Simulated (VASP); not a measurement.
# TaF3 (Pm-3m) in VASP: single point with PBEsol+U

Aim: the single point of TaF3 with PBEsol+U.

Program: VASP 6.6.1. These are calculated values, not measurements. Logs are shortened: lines on timing, memory, paths and dates and some standing lists are left out, and cuts for length are marked.

## 1. The structure

Symmetry: Pm-3m, No. 221, cubic system. The conventional cell has a = 3.901 Å, b = 3.901 Å, c = 3.901 Å, α = 90.00°, β = 90.00°, γ = 90.00°. Ta (site symmetry m-3m) is surrounded by 6 F at 1.95 Å. Around F (site symmetry 4/mmm) lie 2 Ta at 1.95 Å.

## 2. Single point, PBEsol+U, collinear spin, typed start

INCAR reads:

```
SYSTEM = TaF3
PREC = Accurate
ENCUT = 520
EDIFF = 1E-6
ISMEAR = 0
SIGMA = 0.05
LREAL = .False.
LASPH = .True.
NELM = 150
ALGO = Normal
ISIF = 2
LWAVE = .False.
LCHARG = .False.
ISPIN = 2
MAGMOM = 2 0 0 0
LORBIT = 11
LMAXMIX = 4
LDAU = .True.
LDAUTYPE = 1
LDAUL = 2 -1
LDAUU = 2 0
LDAUJ = 0.5 0
LDAUPRINT = 1
GGA = PS
NBANDS = 28
```

KPOINTS reads:

```
regular mesh
0
Gamma
  5 5 5
  0 0 0
```

POSCAR reads:

```
TaF3
1.0
    3.9012005900      0.0000000000      0.0000000000
    0.0000000000      3.9012005900      0.0000000000
    0.0000000000      0.0000000000      3.9012005900
Ta F
1 3
Direct
    0.0000000000      0.0000000000      0.0000000000
    0.5000000000      0.0000000000      0.0000000000
    0.0000000000      0.5000000000      0.0000000000
    0.0000000000      0.0000000000      0.5000000000
```

Potentials or basis: VASP PAW PBE potentials, release 64 (Ta_pv, F).

On the command line:

```bash
> cat potpaw_PBE.64/Ta_pv/POTCAR potpaw_PBE.64/F/POTCAR > POTCAR
> mpirun -np 1 vasp_std > vasp.out
```

OUTCAR:

```text
SYSTEM = TaF3
   PREC = Accurate
   ENCUT = 520
   EDIFF = 1E-6
   ISMEAR = 0
   LREAL = .False.
   LASPH = .True.
   NELM = 150
   ISIF = 2
   ISPIN = 2
   LORBIT = 11
   GGA = PS

 ion  position               nearest neighbor table
   1  0.000  0.000  0.000-   2 1.95   3 1.95   4 1.95   4 1.95   3 1.95   2 1.95
   2  0.500  0.000  0.000-   1 1.95   1 1.95
   3  0.000  0.500  0.000-   1 1.95   1 1.95
   4  0.000  0.000  0.500-   1 1.95   1 1.95

  LATTYP: Found a simple cubic cell.
 ALAT       =     3.9012005900

  Lattice vectors:

 A1 = (   3.9012005900,   0.0000000000,   0.0000000000)
 A2 = (   0.0000000000,   3.9012005900,   0.0000000000)
 A3 = (   0.0000000000,   0.0000000000,   3.9012005900)

Analysis of symmetry for initial positions (statically):
=====================================================================
 Subroutine PRICEL returns:
 Original cell was already a primitive cell.

 Routine SETGRP: Setting up the symmetry group for a
 simple cubic supercell.

 Subroutine GETGRP returns: Found 48 space group operations
 (whereof 48 operations were pure point group operations)
 out of a pool of 48 trial point group operations.

The static configuration has the point symmetry O_h .

Analysis of symmetry for dynamics (positions and initial velocities):
=====================================================================
 Subroutine PRICEL returns:
 Original cell was already a primitive cell.

 Routine SETGRP: Setting up the symmetry group for a
 simple cubic supercell.

 Subroutine GETGRP returns: Found 48 space group operations
 (whereof 48 operations were pure point group operations)
 out of a pool of 48 trial point group operations.

The dynamic configuration has the point symmetry O_h .

Analysis of structural, dynamic, and magnetic symmetry:
=====================================================================
 Subroutine PRICEL returns:
 Original cell was already a primitive cell.

 Routine SETGRP: Setting up the symmetry group for a
 simple cubic supercell.

 Subroutine GETGRP returns: Found 48 space group operations
 (whereof 48 operations were pure point group operations)
 out of a pool of 48 trial point group operations.

The overall configuration has the point symmetry O_h .

 Subroutine INISYM returns: Found 48 space group operations
 (whereof 48 operations are pure point group operations),
 and found     1 'primitive' translations

----------------------------------------------------------------------------------------

                                     Primitive cell

  volume of cell :      59.3738

  direct lattice vectors                    reciprocal lattice vectors
     3.901200590  0.000000000  0.000000000     0.256331346  0.000000000  0.000000000
     0.000000000  3.901200590  0.000000000     0.000000000  0.256331346  0.000000000
     0.000000000  0.000000000  3.901200590     0.000000000  0.000000000  0.256331346

  length of vectors
     3.901200590  3.901200590  3.901200590     0.256331346  0.256331346  0.256331346

  position of ions in fractional coordinates (direct lattice)
     0.000000000  0.000000000  0.000000000
     0.500000000  0.000000000  0.000000000
     0.000000000  0.500000000  0.000000000
     0.000000000  0.000000000  0.500000000

  ion indices of the primitive-cell ions
   primitive index   ion index
                 1           1
                 2           2
                 3           3
                 4           4

----------------------------------------------------------------------------------------

 KPOINTS: regular mesh

Automatic generation of k-mesh.
 Grid dimensions read from file:
 generate k-points for:    5    5    5

 Generating k-lattice:

  Cartesian coordinates                     Fractional coordinates (reciprocal lattice)
     0.051266269  0.000000000  0.000000000     0.200000000  0.000000000  0.000000000
     0.000000000  0.051266269  0.000000000     0.000000000  0.200000000  0.000000000
[... 67 lines left out ...]
   LORBIT       =     11    0 simple, 1 ext, 2 COOP (PROOUT), +10 PAW based schemes
 LDA+U is selected, type is set to LDAUTYPE =  1
   angular momentum for each species LDAUL =     2   -1
   U (eV)           for each species LDAUU =   2.0  0.0
   J (eV)           for each species LDAUJ =   0.5  0.0
   GGA     = PS    functional components
   LHFCALC =     F    Hartree Fock is set to
   AEXX    =    0.0000 exact exchange contribution
   IVDW    =     0    specifies the selected vdW correction
   LEPSILON=     F    determine dielectric tensor
   LRPA    =     F    only Hartree local field effects (RPA)
 spin polarized calculation
 Gauss-broadening in eV      SIGMA  =   0.05
  energy-cutoff  :      520.00
  volume of cell :       59.37
 maximum number of plane-waves:      1611
 NGX is ok and might be reduce to    30
   NGX = 15   NGY = 15   NGZ = 15

atom =   1  type =  1  l = 2

 onsite density matrix

spin component  1

  0.5585 -0.0000 -0.0000  0.0000  0.0000
 -0.0000  0.5585 -0.0000  0.0000  0.0000
 -0.0000 -0.0000  0.1982 -0.0000 -0.0000
  0.0000  0.0000 -0.0000  0.5585 -0.0000
  0.0000  0.0000 -0.0000 -0.0000  0.1982

spin component  2

  0.0574  0.0000 -0.0000 -0.0000 -0.0000
  0.0000  0.0574 -0.0000 -0.0000  0.0000
 -0.0000 -0.0000  0.1927 -0.0000 -0.0000
 -0.0000 -0.0000 -0.0000  0.0574 -0.0000
 -0.0000  0.0000 -0.0000 -0.0000  0.1927

 occupancies and eigenvectors

  o =  0.0574  v =  0.0000  0.0000  0.0000  0.0000  0.0000  0.0000 -0.8000 -0.0000 -0.6000 -0.0000      0.0000  0.0000  0.0000  0.0000  0.0000  0.0000  0.0000  0.0000  0.0000  0.0000
  o =  0.0574  v =  0.0000  0.0000  0.0000  0.0000  0.0000  0.0000 -0.6000 -0.0000  0.8000 -0.0000      0.0000  0.0000  0.0000  0.0000  0.0000  0.0000  0.0000  0.0000  0.0000  0.0000
  o =  0.0574  v =  0.0000  0.0000  0.0000  0.0000  0.0000  1.0000  0.0000  0.0000  0.0000  0.0000      0.0000  0.0000  0.0000  0.0000  0.0000  0.0000  0.0000  0.0000  0.0000  0.0000
  o =  0.1927  v =  0.0000  0.0000  0.0000  0.0000  0.0000  0.0000  0.0000 -1.0000 -0.0000 -0.0014      0.0000  0.0000  0.0000  0.0000  0.0000  0.0000  0.0000  0.0000  0.0000  0.0000
  o =  0.1927  v =  0.0000  0.0000  0.0000  0.0000  0.0000  0.0000 -0.0000 -0.0014 -0.0000  1.0000      0.0000  0.0000  0.0000  0.0000  0.0000  0.0000  0.0000  0.0000  0.0000  0.0000
  o =  0.1982  v =  0.0000 -0.0000  1.0000  0.0000  0.0035  0.0000  0.0000  0.0000  0.0000  0.0000      0.0000  0.0000  0.0000  0.0000  0.0000  0.0000  0.0000  0.0000  0.0000  0.0000
  o =  0.1982  v =  0.0000  0.0000 -0.0035 -0.0000  1.0000  0.0000  0.0000  0.0000  0.0000  0.0000      0.0000  0.0000  0.0000  0.0000  0.0000  0.0000  0.0000  0.0000  0.0000  0.0000
  o =  0.5585  v =  0.0000  0.5517  0.0000  0.8340 -0.0000  0.0000  0.0000  0.0000  0.0000  0.0000      0.0000  0.0000  0.0000  0.0000  0.0000  0.0000  0.0000  0.0000  0.0000  0.0000
  o =  0.5585  v =  0.0000 -0.8340 -0.0000  0.5517  0.0000  0.0000  0.0000  0.0000  0.0000  0.0000      0.0000  0.0000  0.0000  0.0000  0.0000  0.0000  0.0000  0.0000  0.0000  0.0000
  o =  0.5585  v =  1.0000  0.0000  0.0000  0.0000  0.0000  0.0000  0.0000  0.0000  0.0000  0.0000      0.0000  0.0000  0.0000  0.0000  0.0000  0.0000  0.0000  0.0000  0.0000  0.0000

 number of electron      32.0000001 magnetization       1.9839965

 Free energy of the ion-electron system (eV)
  ---------------------------------------------------
  ext. energy  EPLUGINS =         0.00000000
  ---------------------------------------------------
  free energy    TOTEN  =       -26.09461408 eV

  energy without entropy =      -26.08648541  energy(sigma->0) =      -26.09054974

 E-fermi :   4.7616     XC(G=0):  -9.1424

 val. band max:        4.7252134872   @ k =   0.4000   0.2000   0.2000
 cond. band min:       4.7863634255   @ k =   0.4000   0.2000   0.2000
 fundamental gap:      0.0611499383
 Fermi energy:         4.7616375509

 spin component 1

 k-point     1 :       0.0000    0.0000    0.0000
  band No.  band energies     occupation
      1     -32.6560      1.00000
      2     -32.6560      1.00000
      3     -32.6560      1.00000
      4     -24.0142      1.00000
      5     -23.6231      1.00000
      6     -23.6231      1.00000
[... 299 lines left out ...]
     27      14.0531      0.00000
     28      15.5061      0.00000
 Fermi energy:         4.7616375509

 spin component 2

 k-point     1 :       0.0000    0.0000    0.0000
  band No.  band energies     occupation
      1     -31.6747      1.00000
      2     -31.6747      1.00000
      3     -31.6747      1.00000
      4     -23.8978      1.00000
      5     -23.5427      1.00000
      6     -23.5427      1.00000
[... 299 lines left out ...]
     27      14.6090      0.00000
     28      16.2944      0.00000

------------------------ aborting loop because EDIFF is reached ----------------------------------------

  FORCE on cell =-STRESS in cart. coord.  units (eV):
  Direction    XX          YY          ZZ          XY          YZ          ZX
  --------------------------------------------------------------------------------------
  -------------------------------------------------------------------------------------
  Total       10.4142586     10.4142586     10.4142586      0.0000000      0.0000000      0.0000000
  in kB      281.0244444    281.0244444    281.0244444      0.0000000      0.0000000      0.0000000
  external PRESSURE =     281.0244444 kB  Pullay stress =       0.0000000 kB

 VOLUME and BASIS-vectors are now :
 -----------------------------------------------------------------------------
  energy-cutoff  :      520.00
  volume of cell :       59.37
      direct lattice vectors                 reciprocal lattice vectors
     3.901200590  0.000000000  0.000000000     0.256331346  0.000000000  0.000000000
     0.000000000  3.901200590  0.000000000     0.000000000  0.256331346  0.000000000
     0.000000000  0.000000000  3.901200590     0.000000000  0.000000000  0.256331346

 POSITION                                       TOTAL-FORCE (eV/Angst)
 -----------------------------------------------------------------------------------
      0.00000      0.00000      0.00000         0.000000      0.000000      0.000000
      1.95060      0.00000      0.00000         0.000000      0.000000      0.000000
      0.00000      1.95060      0.00000         0.000000      0.000000      0.000000
      0.00000      0.00000      1.95060         0.000000      0.000000      0.000000
 -----------------------------------------------------------------------------------
    total drift:                                0.000000      0.000000      0.000000

  FREE ENERGIE OF THE ION-ELECTRON SYSTEM (eV)
  ---------------------------------------------------
  free  energy   TOTEN  =       -26.0946140799 eV

  energy  without entropy=      -26.0864854081  energy(sigma->0) =      -26.09054974

 total charge

# of ion       s       p       d       tot
------------------------------------------
    1        0.259   6.255   2.576   9.089
    2        1.735   4.429   0.000   6.164
    3        1.735   4.429   0.000   6.164
    4        1.735   4.429   0.000   6.164
--------------------------------------------------
tot          5.465  19.542   2.576  27.582

 magnetization (x)

# of ion       s       p       d       tot
------------------------------------------
    1        0.011   0.010   1.499   1.519
    2       -0.001   0.027   0.000   0.026
    3       -0.001   0.027   0.000   0.026
    4       -0.001   0.027   0.000   0.026
--------------------------------------------------
tot          0.008   0.090   1.499   1.597
```

Wall time 23 s (1 thread of AMD EPYC 9R45 (Zen 5), shared host); peak memory 0.17 GiB.

What came out:

```yaml
Free_energy: -26.0946 eV
Pressure: 28.1 GPa
Band_gap_on_the_k_mesh: none (metal or under the smearing width)
Net_moment: 1.98 μB per cell
Site_moments: Ta +1.52; F +0.03 μB
Valence_electrons_inside_the_program's_atomic_spheres: Ta 9.09; F 6.16
```

Eigenvalues of the final occupation matrices:
| site | spin | trace | eigenvalues |
| --- | --- | --- | --- |
| site 1 d | 1 | 2.07 | 0.20 0.20 0.56 0.56 0.56 |
| site 1 d | 2 | 0.56 | 0.06 0.06 0.06 0.19 0.19 |

Caveat: the pressure on the cell as given is tens of GPa; the PAW data sets were made with another functional, which shifts forces and pressure a little.
